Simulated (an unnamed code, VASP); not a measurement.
# AlP: VASP beside the unnamed code, part 2 of 2

Wanted: the spread between two codes on one cell, functional and k mesh. The cell is taken from a series of runs on this material, whose earlier steps may have relaxed, scaled, displaced or heated it; both programs get it as it stands.

VASP 6.6.1 and the unnamed code.

So far: The starting structure; VASP: zone-centre phonons, PBE, pair 1.

## (3) the unnamed code: zone-centre phonons, PBE, pair 1

Level of this step: the unnamed code beside VASP: Kohn-Sham DFT, plane waves, PBE (unnamed code).

The unnamed code runs on its PAW soft_1 files.

The same cell, functional and mesh now go to the unnamed code, which takes its cutoff from its data sets.

Contents of input.yaml:

```yaml
crystal:
  lattice:
    - [0.0, 2.744760387, 2.7811143228]
    - [2.744760387, 0.0, 2.7811143228]
    - [2.744760387, 2.744760387, 0.0]
  atoms:
    - { symbol: Al, position: [0.0, 0.0, 0.0] }
    - { symbol: P, position: [0.75, 0.75, 0.75] }
kpoints:
  mp_grid: { grid: [12, 12, 12] }
hamiltonian:
  xc: pbe
  pseudopotentials: { kind: paw, paw: { folder: soft_1 } }
scf:
  occupations: { method: fixed }
output:
  eigenvalues: true
phonons:
  method: dfpt
  dielectric: true
  rigid_motions: translations
```

Launch:

```console
> dft run input.yaml --threads 4 --pin off --max-ram 10240MiB --backend cpu --events-out ev --progress --plain --runs-dir out
```

Numbers of over 12 decimals in the logs are rounded to 6 here.

Log:

```text
Engine: dft, aarch64-unknown-linux-gnu
Pseudopotentials: kind: paw
Pseudopotential: Al, paw, valence charge 3, recommended cutoff 420 eV (normal), soft_1/Al.paw
Pseudopotential: P, paw, valence charge 5, recommended cutoff 420 eV (normal), soft_1/P.paw
Functional definition: PBE
  parameter kappa = 0.804
  parameter beta = 0.066725
  exchange = pbe_x(kappa = kappa, mu = beta*pi^2/3)
  correlation = pbe_c(beta = beta)
Crystal: 2 atoms, lattice volume = 41.904 Å³
Basis set: ecut = 420 eV, 869 PW (Γ), exchange–correlation on 54×54×54 points (8 copies of the dense FFT grid, shifted against one another)
Bands: 8, of which v1, the nominal top of the filled ones, is band 4 counted from 1 (3 counted from 0)
Symmetry: 8 space group operations
k-points: 868 of 1728 (irreducible under 1 space group operation, time reversal used)
Non-local potential: Al, projectors of the file, l = 0: 2, l = 1: 2, l = 2: 1
Non-local potential: P, projectors of the file, l = 0: 2, l = 1: 2, l = 2: 1
PAW form: soft (Blöchl's): semilocal exchange-correlation on the pseudo side does not see the compensation charge
PAW one-centre angular grid: Al, 110 points (default); XC on 64 Gauss nodes
PAW one-centre angular grid: P, 110 points (default); XC on 64 Gauss nodes
Initial density: superposition of atomic densities (chi_scale 0.1, normalization cell, long waves kept (reshape's long-wave potential 0.00 eV rms))
Initial wavefunctions: pseudopotential atomic-orbital guess
Functional: x = pbe(κ = 0.804, μ = 0.219515), c = pbe(β = 0.066725)
SCF iter   1: F=—  HF=-1294.707971 eV  |F-HF|=—  |Δ(HF+E_count)|=         —  Δρ=4.33e-2  dr2=1.04e0  ethr=3.10e-3  ⟨swp⟩=5.3  Hψ=51299  notcnv=0  defer=1666
preconditioner: auto → none  [insulator: Δε(μ)=2.152 eV  Ē_g=10.075 eV  n_scr=8 (ndim 8)  ℏωp=16.2 eV  f_vac=0.000  ε∞_Penn≈3.6]
SCF iter   2: F=—  HF=-1294.459422 eV  |F-HF|=—  |Δ(HF+E_count)|=   2.49e-1  Δρ=1.85e-2  dr2=1.02e-1  ethr=3.10e-3  ⟨swp⟩=3.4  Hψ=19744  notcnv=0  defer=1629
SCF iter   3: F=—  HF=-1294.445911 eV  |F-HF|=—  |Δ(HF+E_count)|=   1.35e-2  Δρ=6.39e-3  dr2=1.39e-2  ethr=1.27e-3  ⟨swp⟩=1.8  Hψ=8135  notcnv=0  defer=1667
SCF iter   4: F=—  HF=-1294.444697 eV  |F-HF|=—  |Δ(HF+E_count)|=   1.21e-3  Δρ=4.75e-4  dr2=8.22e-5  ethr=1.74e-4  ⟨swp⟩=3.0  Hψ=10814  notcnv=0  defer=1735
SCF iter   5: F=—  HF=-1294.444741 eV  |F-HF|=—  |Δ(HF+E_count)|=   4.40e-5  Δρ=6.46e-5  dr2=1.27e-6  ethr=1.03e-6  ⟨swp⟩=2.1  Hψ=11927  notcnv=0  defer=1667
SCF iter   6: F=—  HF=-1294.444742 eV  |F-HF|=—  |Δ(HF+E_count)|=   9.38e-7  Δρ=1.32e-5  dr2=5.23e-8  ethr=1.58e-8  ⟨swp⟩=2.2  Hψ=10161  notcnv=0  defer=740
SCF iter   7: F=—  HF=-1294.444742 eV  |F-HF|=—  |Δ(HF+E_count)|=   1.93e-8  Δρ=8.48e-7  dr2=4.24e-10  ethr=6.54e-10  ⟨swp⟩=2.3  Hψ=10086  notcnv=0  defer=747
SCF iter   8: F=-1294.444742 eV  HF=-1294.444742 eV  |F-HF|=2.27e-13  |Δ(HF+E_count)|=  1.08e-10  Δρ=1.62e-7  dr2=6.43e-12  ethr=1.25e-12  ⟨swp⟩=10.1  Hψ=58326  notcnv=0
SCF 1 converged in 8 iterations: F = -1294.444742 eV  dr2 = 6.43e-12
  greatest PAW one-centre occupation: 0.773 electrons in one spin orbital (limit 2), on the P atom at site 1 (counted from 0), in its partial waves of l = 0
NSCF: frozen V_eff on 3 k-points
DFPT response loops at Γ: preconditioner auto → none (the input reference at scf.mixing.eps_inf says where Resta's filter doesn't serve); β = 0.50; Broyden in place of MSR1
── the response to a field inside a basis, on 12×12×12 k-points: an SCF that follows is theirs, and a resumed run solves both again ──
Bands: 5, of which v1, the nominal top of the filled ones, is band 4 counted from 1 (3 counted from 0)
k-points: 468 of 1728 (irreducible under 2 space group operations, time reversal used)
Initial density: handed on by an earlier stage of this run
Initial wavefunctions: pseudopotential atomic-orbital guess (no wavefunctions were taken with the density)
Eigensolver: Dense (468 Hₖ)
SCF iter   1: F=—  HF=-1294.444318 eV  |F-HF|=—  |Δ(HF+E_count)|=         —  Δρ=2.18e-5  dr2=3.36e-8  ethr=1.00e-1
preconditioner: auto → none  [insulator: Δε(μ)=1.685 eV  Ē_g=7.717 eV  n_scr=8 (ndim 8)  ℏωp=16.2 eV  f_vac=0.000  ε∞_Penn≈5.4]
SCF iter   2: F=-1294.444318 eV  HF=-1294.444318 eV  |F-HF|=9.62e-8  |Δ(HF+E_count)|=   2.80e-7  Δρ=1.11e-5  dr2=8.76e-9  ethr=4.20e-10
SCF 1 converged in 2 iterations: F = -1294.444318 eV  dr2 = 8.76e-9
DFPT response loops at Γ: mixed as the last ones told, above
SCF converged after 8 iterations
Free energy (F): -1294.444742 eV
Harris-Foulkes:  -1294.444742 eV  (|F-HF|=2.27e-13)
Internal energy: -1294.444742 eV  (E = F + TS)
E sigma→0 (E₀):  -1294.444742 eV
Fermi energy:    4.775223 eV
--- Per-component energies (eV) ---
  E_band       = 3.073039
  E_kinetic    = 91.288002
  E_local      = -80.542794  (includes V_loc(G=0)·N_el)
  E_nonlocal   = 42.390521
  E_hartree    = 25.617092
  E_xc         = -110.560199
  E_vxc        = -90.088131  (∫ρ·V_xc dr)
  E_paw        = -1027.658576  (= ΣΔE_a)
  E_vpaw       = -11.208742  (= ΣTr[D̂ρ^β])
  E_aug_tail   = -0.000002  (compensation charges beyond the density's cutoff)
  E_ewald      = -234.978787
  E_smearing   = -0.000000  (= −TS)
  E_closure    = 0.000000  (closes the sum)
  Σ components = -1294.444742   (vs F -1294.444742, Δ=0.00e0)
--- Band table (eV; the first three rows and the last of 868) ---
  k-point 0: bands = ["-6.5782", "4.7121", "4.7752", "4.7752", "7.8116", "9.2717", "9.2717", "9.2886"]
  k-point 1: bands = ["-6.5036", "4.1240", "4.6635", "4.7101", "8.1814", "9.3853", "9.4065", "9.4315"]
  k-point 2: bands = ["-6.2857", "2.9065", "4.4886", "4.5499", "8.2404", "9.6939", "9.7032", "10.2630"]
  k-point 867: bands = ["-4.9725", "-0.6390", "3.9579", "4.0628", "7.4581", "9.5111", "9.6174", "12.9462"]
--- Phonons (Γ-DFPT): 4 representative perturbations + reference, on 868 of 1728 k-points (Σ response iterations 12) ---
  k mesh reduced under 1 symmetry operation, with k and −k counted as one. Each operation leaves every solved perturbation unchanged. A smaller set is not considered because the run solves the response to a homogeneous field
  ASR residual: 1.997e-5 → 0.000e0 eV/Å²; symmetrization residual: 1.043e-6 eV/Å²
  ASR residual per site (eV/Å²): 1.21e-5 2.00e-5
  Γ frequencies (cm⁻¹): 0.00 0.00 0.00 424.01 424.01 425.60
  ε∞ (high-frequency dielectric tensor):
        8.105208     0.000000     0.000000
        0.000000     8.105208     0.000000
        0.000000     0.000000     8.177089
  ε⁰ (static dielectric tensor: ions relaxed, cell fixed):
       10.358950    -0.000000    -0.000000
       -0.000000    10.358950     0.000000
       -0.000000     0.000000    10.516049
  ε⁰ − ε∞ (ionic part):
        2.253742    -0.000000    -0.000000
       -0.000000     2.253742     0.000000
       -0.000000     0.000000     2.338959
  softest optical mode at Γ: 424.01 cm⁻¹; the repairs (sum rule, projections) moved no ω² at Γ by more than (0.49 cm⁻¹)²
  Born effective charges Z* (e; rows j = field, columns β = displacement):
    site 0:
         2.23063   -0.00000   -0.00000
         0.00000    2.23063    0.00000
         0.00000    0.00000    2.28093
    site 1:
        -2.23063    0.00000    0.00000
         0.00000   -2.23063   -0.00000
         0.00000   -0.00000   -2.28093
  Z* charge neutrality: 2.502e-4 e pre-enforcement
  solved inside a basis spanned on kpoints, on 12×12×12 k-points, its susceptibility summed on 16×16×16: ε∞ is read to err by 2.2e-2, Z* by 7.6e-3 e (field_mesh: kpoints solves on kpoints); Z* is corrected for what the basis lacks
  optical modes at Γ without the LO–TO term, one row a degenerate level:
      ω (cm⁻¹)  modes    IR ((D/Å)²/amu)
        424.01      2            15.9213
        425.60      1             8.3238
  optical modes at Γ + LO–TO along q̂ = [1.0000, 0.0000, 0.0000]:
      ω (cm⁻¹)  modes    IR ((D/Å)²/amu)
        424.01      1             7.9606
        425.60      1             8.3238
        479.35      1             7.9606
  optical modes at Γ + LO–TO along q̂ = [0.0000, 1.0000, 0.0000]:
      ω (cm⁻¹)  modes    IR ((D/Å)²/amu)
        424.01      1             7.9606
        425.60      1             8.3238
        479.35      1             7.9606
  optical modes at Γ + LO–TO along q̂ = [0.0000, 0.0000, 1.0000]:
      ω (cm⁻¹)  modes    IR ((D/Å)²/amu)
        424.01      2            15.9213
        482.64      1             8.3238
```

Run time: 46 s. Hardware: 4 threads of Arm Neoverse V2, shared host; peak memory 1.1 GiB.

## (4) Differences

Known differences besides the potentials themselves: fixed occupations in the unnamed code, narrow Gaussian smearing in VASP; VASP's response is taken on the typed mesh, the unnamed code refines its own for the field response alone; the cutoff is 420 eV in the unnamed code and 500 eV in VASP. Total energies have different zeros and are not compared.

The two programs side by side:

| quantity | unnamed code | VASP | difference |
| --- | --- | --- | --- |
| ε∞ xx | 8.11 | 8.14 | -0.44 % |
| ε∞ yy | 8.11 | 8.14 | -0.44 % |
| ε∞ zz | 8.18 | 8.21 | -0.43 % |
| Born charge of Al1 (mean of the diagonal) (e) | 2.25 | 2.25 | 0.00 |
| Born charge of P2 (mean of the diagonal) (e) | -2.25 | -2.25 | 0.00 |
| optical mode 1 to 2 (cm⁻¹) | 424.0 | 423.6 | +0.11 % |
| optical mode 3 (cm⁻¹) | 425.6 | 425.0 | +0.14 % |

Modes are paired by rising frequency, not by their patterns, so a pair may set unlike modes beside each other; they are those without the splitting of longitudinal modes.

## (5) VASP: zone-centre phonons, PBE, pair 2

Second derivatives magnify differences that forces hide, and they need a tight electronic threshold. The cell compared in this pair holds 42.05 Å³, against 41.90 Å³ for the pair before.

Contents of INCAR:

```
SYSTEM = AlP
PREC = Accurate
ENCUT = 500
EDIFF = 1E-08
NELM = 120
ISMEAR = 0
SIGMA = 0.01
LREAL = .FALSE.
ALGO = Normal
GGA = PE
NBANDS = 10
LORBIT = 11
LWAVE = .FALSE.
LCHARG = .FALSE.
ISIF = 2
IBRION = 8
LEPSILON = .TRUE.
LASPH = .TRUE.
GGA_COMPAT = .FALSE.
EFERMI = MIDGAP
KPAR = 2
```

Contents of POSCAR:

```
AlP
1.0
    0.0000000000      2.7361189185      2.8086501082
    2.7361189185      0.0000000000      2.8086501082
    2.7361189185      2.7361189185      0.0000000000
Al P
1 1
Direct
    0.0000000000      0.0000000000      0.0000000000
    0.7500000000      0.7500000000      0.7500000000
```

Contents of KPOINTS:

```
Automatic mesh
0
Gamma
12 12 12
0 0 0
```

The projector-augmented-wave data sets are Al and P (PBE family, release 64).

Launch:

```console
> mpirun -np 2 vasp_std
```

Log:

```text
[... set-up lines as in an earlier step ...]
 entering main loop
       N       E                     dE             d eps       ncg     rms          rms(c)
DAV:   1     0.113190017183E+02    0.11319E+02   -0.30495E+03  3276   0.591E+02
DAV:   2    -0.990036533496E+01   -0.21219E+02   -0.20281E+02  4384   0.893E+01
DAV:   3    -0.107055530220E+02   -0.80519E+00   -0.80395E+00  4108   0.177E+01
DAV:   4    -0.107122817659E+02   -0.67287E-02   -0.67281E-02  4028   0.192E+00
[...]
DAV:  14    -0.103730419214E+02    0.37243E-07   -0.22522E-08  3892   0.883E-04    0.130E-03
DAV:  15    -0.103730418984E+02    0.23072E-07   -0.41875E-09  1944   0.341E-04    0.390E-04
DAV:  16    -0.103730418924E+02    0.59896E-08   -0.93680E-10  1726   0.169E-04
   1 F= -.10373042E+02 E0= -.10373042E+02  d E =0.000000E+00
 Linear response reoptimize wavefunctions to high precision
DAV:   1    -0.103730418926E+02   -0.18917E-09   -0.11336E-10  2130   0.682E-05
DAV:   2    -0.103730418926E+02    0.32401E-11   -0.15162E-11  1692   0.280E-05
 Linear response G [H, r] |phi>, progress :
  Direction:   1
[...]
RMM:  12    -0.494546594770E-01    0.71370E-09    0.14100E-08 15934   0.260E-06    0.802E-07
 first order change of Fermi-energy   0.55731E-04
 force on displaced ion       2 direction 1 :  -9.394   0.000  -0.000
 Born effective charge ion    2 direction 1 :  -2.220   0.000   0.000
 Linear response progress:
  Degree of freedom:   4/  4
       N       E                     dE             d eps       ncg     rms          rms(c)
RMM:   1    -0.498579280236E-01   -0.49858E-01    0.46656E-02 13085   0.147E+00
RMM:   2    -0.488610324215E-01    0.99690E-03   -0.10748E-03  8688   0.218E-01    0.113E-01
RMM:   3    -0.491789918863E-01   -0.31796E-03   -0.13867E-04  8943   0.593E-02    0.608E-02
RMM:   4    -0.497080262068E-01   -0.52903E-03   -0.97346E-05  8926   0.463E-02    0.145E-02
[...]
RMM:  10    -0.497236395438E-01   -0.13639E-06   -0.20183E-09  9952   0.185E-05    0.886E-06
RMM:  11    -0.497236585453E-01   -0.19002E-07   -0.29688E-09  9610   0.812E-06    0.172E-06
RMM:  12    -0.497236571198E-01    0.14255E-08    0.36322E-09  9307   0.240E-06    0.162E-06
 first order change of Fermi-energy   0.13483E+01
 force on displaced ion       2 direction 3 :   0.000   0.000  -9.525
 Born effective charge ion    2 direction 3 :   0.000   0.000  -2.320
 Born effective charges drift removed
 Linear response finished
```

Hardware: 2 MPI ranks of Intel Xeon Platinum 8375C at 2.90GHz (Ice Lake), shared host.

Parts of OUTCAR (step 5):

```text
  Total       -0.0192289     -0.0192289     -0.4880325      0.0000000     -0.0000000     -0.0000000
  in kB       -0.7325999     -0.7325999    -18.5935252      0.0000000     -0.0000000     -0.0000000
  external PRESSURE =      -6.6862417 kB  Pullay stress =       0.0000000 kB

 POSITION                                       TOTAL-FORCE (eV/Angst)
 -----------------------------------------------------------------------------------
      0.00000      0.00000      0.00000         0.000000      0.000000     -0.000000
      4.10418      4.10418      4.21298        -0.000000     -0.000000      0.000000
 -----------------------------------------------------------------------------------
    total drift:                                0.000001      0.000001     -0.000000

 MACROSCOPIC STATIC DIELECTRIC TENSOR (including local field effects in DFT)
 ------------------------------------------------------
           8.133372     0.000000     0.000000
          -0.000000     8.133372     0.000000
           0.000000    -0.000000     8.277566
 ------------------------------------------------------

 MACROSCOPIC STATIC DIELECTRIC TENSOR IONIC CONTRIBUTION
 ------------------------------------------------------
           2.255651     0.000000     0.000000
           0.000000     2.255651     0.000000
           0.000000     0.000000     2.430656
 ------------------------------------------------------

[... 1 part as in an earlier step ...]

[... 1 further part left out ...]
```

## (6) the unnamed code: zone-centre phonons, PBE, pair 2

The same cell, functional and mesh now go to the unnamed code, which takes its cutoff from its data sets.

The cell is taken from a series of runs on this material, whose earlier steps may have relaxed, scaled, displaced or heated it; both programs get it as it stands.

input.yaml, the sections that differ from step 3:

```yaml
crystal:
  lattice:
    - [0.0, 2.7361189185, 2.8086501082]
    - [2.7361189185, 0.0, 2.8086501082]
    - [2.7361189185, 2.7361189185, 0.0]
  atoms:
    - { symbol: Al, position: [0.0, 0.0, 0.0] }
    - { symbol: P, position: [0.75, 0.75, 0.75] }
# kpoints, hamiltonian, scf, output, phonons: as in step 3
```

Launch:

```console
> dft run input.yaml --threads 4 --pin off --max-ram 10240MiB --backend cpu --events-out ev --progress --plain --runs-dir out
```

Log:

```text
[...]
Crystal: 2 atoms, lattice volume = 42.053 Å³
Basis set: ecut = 420 eV, 853 PW (Γ), exchange–correlation on 54×54×54 points (8 copies of the dense FFT grid, shifted against one another)
Bands: 8, of which v1, the nominal top of the filled ones, is band 4 counted from 1 (3 counted from 0)
Symmetry: 8 space group operations
k-points: 868 of 1728 (irreducible under 1 space group operation, time reversal used)
[...]
optical modes at Γ + LO–TO along q̂ = [1.0000, 0.0000, 0.0000]:
      ω (cm⁻¹)  modes    IR ((D/Å)²/amu)
[...]
optical modes at Γ + LO–TO along q̂ = [0.0000, 1.0000, 0.0000]:
      ω (cm⁻¹)  modes    IR ((D/Å)²/amu)
[...]
424.40      1             8.6058
        476.32      1             7.8708
  optical modes at Γ + LO–TO along q̂ = [0.0000, 0.0000, 1.0000]:
      ω (cm⁻¹)  modes    IR ((D/Å)²/amu)
        421.40      2            15.7416
        482.77      1             8.6058
[key lines of the parts left out:]
SCF converged after 8 iterations
Free energy (F): -1294.441328 eV
Fermi energy:    4.764930 eV
```

The job ended after 46 s (4 threads of Arm Neoverse V2, shared host; peak memory 1.1 GiB).

## (7) Differences

Both answers:

| quantity | unnamed code | VASP | difference |
| --- | --- | --- | --- |
| ε∞ xx | 8.10 | 8.13 | -0.45 % |
| ε∞ yy | 8.10 | 8.13 | -0.45 % |
| ε∞ zz | 8.24 | 8.28 | -0.42 % |
| Born charge of Al1 (mean of the diagonal) (e) | 2.25 | 2.25 | 0.00 |
| Born charge of P2 (mean of the diagonal) (e) | -2.25 | -2.25 | 0.00 |
| optical mode 1 to 2 (cm⁻¹) | 421.4 | 420.9 | +0.12 % |
| optical mode 3 (cm⁻¹) | 424.4 | 423.8 | +0.14 % |

Modes are paired by rising frequency, not by their patterns, so a pair may set unlike modes beside each other; they are those without the splitting of longitudinal modes.

## (8) Results

- r.m.s. difference of the optical zone-centre modes, each program's sorted by frequency (zone-centre phonons, PBE, pair 1): 0.50 cm⁻¹
- r.m.s. difference of the optical zone-centre modes, each program's sorted by frequency (zone-centre phonons, PBE, pair 2): 0.53 cm⁻¹

The r.m.s. difference of the optical zone-centre modes, each program's sorted by frequency is 0.50 cm⁻¹ (zone-centre phonons, PBE, pair 1). How closely two codes agree says nothing of how well the functional describes the real material.

[Lines on the potential files, build, host, timing and source positions are cut from VASP's logs without a mark.]

[Logs are printed without paths, hosts, clocks, repeated set-up lines and the standing remarks that a program may print on its own settings, such as how far it seeks lower states.]

[Hosts, paths, dates, database ids (printed as entryN), source tags and the programs' standing remarks are cut or masked in the printed files.]

[VASP runs that did not converge can be left out without a line of their own.]
